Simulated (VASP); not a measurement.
# glycol on the (1 0 0) face of ZrC, part 4 of 12

Aim: how strongly glycol binds to the (1 0 0) face of ZrC, and how it shifts the vacuum level. The molecule starts over a bridge site, upright. The start is a cell from a database of measured crystal structures.

VASP 6.6.1, plane waves and PAW; the level of theory is named at each step.

So far. Step 2 (Relaxing the slab): The run ended after 13 ionic steps, 0.553 eV below its first step, once the forces on the free atoms met EDIFFG = -0.03.

## Step 3: Potential and states of the slab (continued)

Level of this step: PBEsol; plane waves and PAW (Zr_sv, C) (VASP).

Valence density in the ca plane at fractional y = 0.000, with atoms of Zr and C within 0.2 Å of it. It is the smooth field of the valence electrons, not physical close to the nuclei.

Ten steps, logarithmic in the rise over the least value, from '0' (0.0 e/Å³) to '9' (5.6 e/Å³), each cell a mean:
```
00000000000014799975577765689985200000000000
00000000000013578754456654468763100000000000
00000000000012345433344433345432100000000000
00000000000011233322233322233321100000000000
00000000000011223222223222223321100000000000
00000000000011234322333332234332100000000000
00000000000012466643455543456652100000000000
00000000000013689864567654589874100000000000
00000000000014899975677765699985200000000000
00000000000014799975577765689985200000000000
00000000000013578754456654468763100000000000
00000000000012345433344433345432100000000000
00000000000011233322233322233321100000000000
00000000000011223222223222223321100000000000
00000000000011234322333332234332100000000000
00000000000012466643455543456652100000000000
00000000000013689864567654589874100000000000
00000000000014899975677765699985200000000000
```
Columns run along c (16.0 Å, from fractional 0.07 to 0.68 of the cell), rows up along a (6.6 Å). Atoms in or near the plane, at fractional coordinates: Zr at (0.29, 0.50), Zr at (0.29, 0.00), Zr at (0.46, 0.00), Zr at (0.46, 0.50), C at (0.38, 0.50), C at (0.38, 0.00).

The map of layer states is cut here 0.5 eV above the Fermi level, so it leaves out the states above that.

The vacuum level lies 3.80 eV above the Fermi level at the upper face; the two faces differ by 0.16 eV, the step that the slab's dipole of 0.038 e·Å makes.

VASP counts the dipole in electrons times Å, so a positive number points the physical dipole along −c.

The program found no field-free point at its default tolerance, but its printed level agrees with the flat part of the planar average.

On this mesh the fine structure of the density of states is sampling noise, and high empty states may be cut by the number of bands.

## Step 4: The free molecule

This step: PBEsol; plane waves and PAW (C, O, H) (VASP 6.6.1).

System of this step: H3CO (glycol). The cell holds 10 atoms: 2 C, 2 O and 6 H. Cell: a = 14.000 Å, b = 14.500 Å, c = 16.000 Å, α = 90.0°, β = 90.0°, γ = 90.0°. Vacuum lies along a, b and c.

The adsorption energy needs the molecule on its own, relaxed in a large box with the same cutoff and functional.

Contents of INCAR:

```
SYSTEM = H3CO
PREC = Normal
ENCUT = 400
EDIFF = 1E-05
NELM = 120
ISMEAR = 0
SIGMA = 0.01
LREAL = Auto
ALGO = Fast
GGA = PS
NBANDS = 23
LORBIT = 11
LWAVE = .FALSE.
LCHARG = .FALSE.
LASPH = .TRUE.
IBRION = 2
NSW = 40
ISIF = 2
EDIFFG = -0.03
POTIM = 0.4
MAXMIX = 40
ISYM = 0
```

Contents of POSCAR:

```
H3CO
1.0
   14.0000000000      0.0000000000      0.0000000000
    0.0000000000     14.5000000000      0.0000000000
    0.0000000000      0.0000000000     16.0000000000
C O H
2 2 6
Direct
    0.4892068700      0.4829331100      0.5186875100
    0.4761715000      0.4950025200      0.4246187600
    0.5246365300      0.5645244800      0.5538000100
    0.5646509600      0.5088007600      0.3854937400
    0.5317436300      0.5522500500      0.6145062600
    0.5396864600      0.4251201700      0.5306874900
    0.4189287400      0.4658623700      0.5472625000
    0.4432455500      0.4314965600      0.3986437600
    0.4268552800      0.5535883100      0.4116250000
    0.5810712600      0.5748798300      0.3930562500
```

Contents of KPOINTS:

```
Automatic mesh
0
Gamma
1 1 1
0 0 0
```

The projector-augmented-wave data sets are C, O and H (PBE family, release 64).

Started as:

```
> export OMP_NUM_THREADS=5
> mpirun -np 1 vasp_gam
```

Log:

```text
[banner, memory and clock lines left out]
running    1 mpi-ranks, on    1 nodes
[...]
Offloading initialized ...    1 GPUs detected
[...]
[... a notice as in an earlier step ...]

 LDA part: xc-table for (Slater+PW92), standard interpolation
 POSCAR, INCAR and KPOINTS ok, starting setup
[...]
entering main loop
       N       E                     dE             d eps       ncg     rms          rms(c)
DAV:   1     0.204091769450E+03    0.20409E+03   -0.61073E+03    62   0.508E+02
DAV:   2     0.485785528762E+02   -0.15551E+03   -0.15272E+03    77   0.113E+02
DAV:   3    -0.453500809306E+02   -0.93929E+02   -0.93443E+02    68   0.790E+01
DAV:   4    -0.588832329232E+02   -0.13533E+02   -0.13505E+02    60   0.400E+01
[...]
RMM:  21    -0.540445763184E+02   -0.19305E-04   -0.39572E-06    33   0.841E-03    0.103E-03
RMM:  22    -0.540446019750E+02   -0.25657E-04   -0.13143E-06    29   0.500E-03    0.817E-04
RMM:  23    -0.540446059337E+02   -0.39587E-05   -0.31136E-07    23   0.293E-03
   1 F= -.54044606E+02 E0= -.54044606E+02  d E =-.540446E+02
[... from here on, the cycles between the ionic steps are left out ...]
   2 F= -.53875556E+02 E0= -.53875556E+02  d E =0.169050E+00
   4 F= -.54092592E+02 E0= -.54092592E+02  d E =-.103793E-01
   7 F= -.54107185E+02 E0= -.54107185E+02  d E =-.145026E-01
  10 F= -.54113049E+02 E0= -.54113049E+02  d E =-.538950E-02
  13 F= -.54122557E+02 E0= -.54122557E+02  d E =-.168222E-02
  16 F= -.54126076E+02 E0= -.54126076E+02  d E =-.350571E-02
  19 F= -.54128522E+02 E0= -.54128522E+02  d E =-.244615E-02
  22 F= -.54136788E+02 E0= -.54136788E+02  d E =-.577858E-02
  25 F= -.54144307E+02 E0= -.54144307E+02  d E =-.300951E-02
  28 F= -.54148782E+02 E0= -.54148782E+02  d E =-.430457E-02
  31 F= -.54152371E+02 E0= -.54152371E+02  d E =-.133524E-02
  34 F= -.54157335E+02 E0= -.54157335E+02  d E =-.281447E-02
  37 F= -.54160545E+02 E0= -.54160545E+02  d E =-.123914E-02
  39 F= -.54161823E+02 E0= -.54161823E+02  d E =-.103115E-02
  40 F= -.54162033E+02 E0= -.54162033E+02  d E =-.124155E-02
[...]
```

Wall time 3.6 min (1 × NVIDIA H100 80GB HBM3, 81559 MiB with 1 MPI rank of AMD EPYC 7R13 (Zen 3), card shared with another run, shared host); peak memory 2.1 GiB.

Parts of OUTCAR (step 4):

```text
 k-point     1 :       0.0000    0.0000    0.0000
  band No.  band energies     occupation
    ...
      9      -9.7294      2.00000
     10      -8.4475      2.00000
     11      -7.6863      2.00000
     12      -6.5109      2.00000
     13      -6.0336      2.00000
     14      -0.6962      0.00000
     15      -0.0510      0.00000
     16       0.1436      0.00000
     17       0.3146      0.00000
     18       0.3637      0.00000
    ...

  Total       -1.8641742     -1.8201177     -2.0611235      0.2597364      0.0602202      0.0396088
  in kB       -0.9195621     -0.8978298     -1.0167135      0.1281231      0.0297055      0.0195383
  external PRESSURE =      -0.9447018 kB  Pullay stress =       0.0000000 kB

 POSITION                                       TOTAL-FORCE (eV/Angst)
 -----------------------------------------------------------------------------------
      6.82735      6.98171      8.27096        -0.012724     -0.080527     -0.024339
      6.61899      7.18313      6.79051         0.065734     -0.103931     -0.005717
      7.28868      8.23367      8.78018         0.024999      0.021578     -0.012890
      7.83636      7.46027      6.11661         0.009437      0.059983      0.065533
      7.55879      8.12541      9.70876         0.025849     -0.008254      0.007656
      7.58309      6.18219      8.43534        -0.074921      0.061465     -0.015534
      5.87058      6.67769      8.74794         0.030938      0.013144     -0.010697
      6.20735      6.26642      6.33351        -0.021462     -0.000503      0.038997
      5.88554      8.00310      6.64673        -0.043111      0.033494     -0.030516
      8.27003      8.17605      6.62354        -0.004739      0.003550     -0.012493
 -----------------------------------------------------------------------------------
    total drift:                               -0.010243      0.000867      0.005934

  FREE ENERGIE OF THE ION-ELECTRON SYSTEM (eV)
  ---------------------------------------------------
  free  energy   TOTEN  =       -54.1620333686 eV

  energy  without entropy=      -54.1620333686  energy(sigma->0) =      -54.16203337

[... 11 further parts left out ...]
[key lines of the parts left out:]
E-fermi :  -5.9669
```

The steps of the relaxation (22 of 40):

```
step  energy less that of the first step (eV)  largest force (eV/Å)
   1                                   0.0000                1.2388
   3                                  -0.0376                0.3320
   5                                  -0.0481                0.3530
   7                                  -0.0626                0.2189
   8                                  -0.0631                0.2641
  10                                  -0.0684                0.3728
  12                                  -0.0763                0.2556
  14                                  -0.0780                0.2002
  16                                  -0.0815                0.2407
  18                                  -0.0859                0.2156
  20                                  -0.0864                0.2619
  21                                  -0.0881                0.2445
  23                                  -0.0965                0.2182
  25                                  -0.0997                0.1623
  27                                  -0.1026                0.1241
  29                                  -0.1060                0.1427
  31                                  -0.1078                0.1206
  33                                  -0.1112                0.1550
  34                                  -0.1127                0.2182
  36                                  -0.1147                0.1932
  38                                  -0.1162                0.2073
  40                                  -0.1174                0.1231
```

The atoms that moved most (Å):

```
atom      dx      dy      dz  length
 H10   0.135  -0.160   0.335   0.395
  H5   0.114   0.118  -0.123   0.205
  O4  -0.069   0.083  -0.051   0.119
  H9  -0.090  -0.024   0.061   0.112
  O3  -0.056   0.048  -0.081   0.109
  H7   0.006  -0.077  -0.008   0.078
  H6   0.027   0.018  -0.056   0.065
  C2  -0.047   0.006  -0.003   0.048
```

The relaxed structure:

```xyz
10
Lattice="14.0000 0.0000 0.0000 0.0000 14.5000 0.0000 0.0000 0.0000 16.0000" Properties=species:S:1:pos:R:3
C     6.8273    6.9817    8.2710
C     6.6190    7.1831    6.7905
O     7.2887    8.2337    8.7802
O     7.8364    7.4603    6.1166
H     7.5588    8.1254    9.7088
H     7.5831    6.1822    8.4353
H     5.8706    6.6777    8.7479
H     6.2074    6.2664    6.3335
H     5.8855    8.0031    6.6467
H     8.2700    8.1761    6.6235
```

The run used up its steps with a largest force of 0.12 eV/Å at its last finished step, so it is continued.

(Continued in part 5 of 12.)

[Lines on the potential files, build, host, timing and source positions are cut from VASP's logs without a mark.]

[Logs are printed without paths, hosts, clocks, repeated set-up lines and the standing remarks that a program may print on its own settings, such as how far it seeks lower states.]

[Hosts, paths, dates, database ids (printed as entryN), source tags and the programs' standing remarks are cut or masked in the printed files.]

[Runs that stopped without an error message from VASP are left out.]

[In band tables of VASP the shares of atoms and orbitals are scaled to a sum of 1 inside the atoms' spheres.]
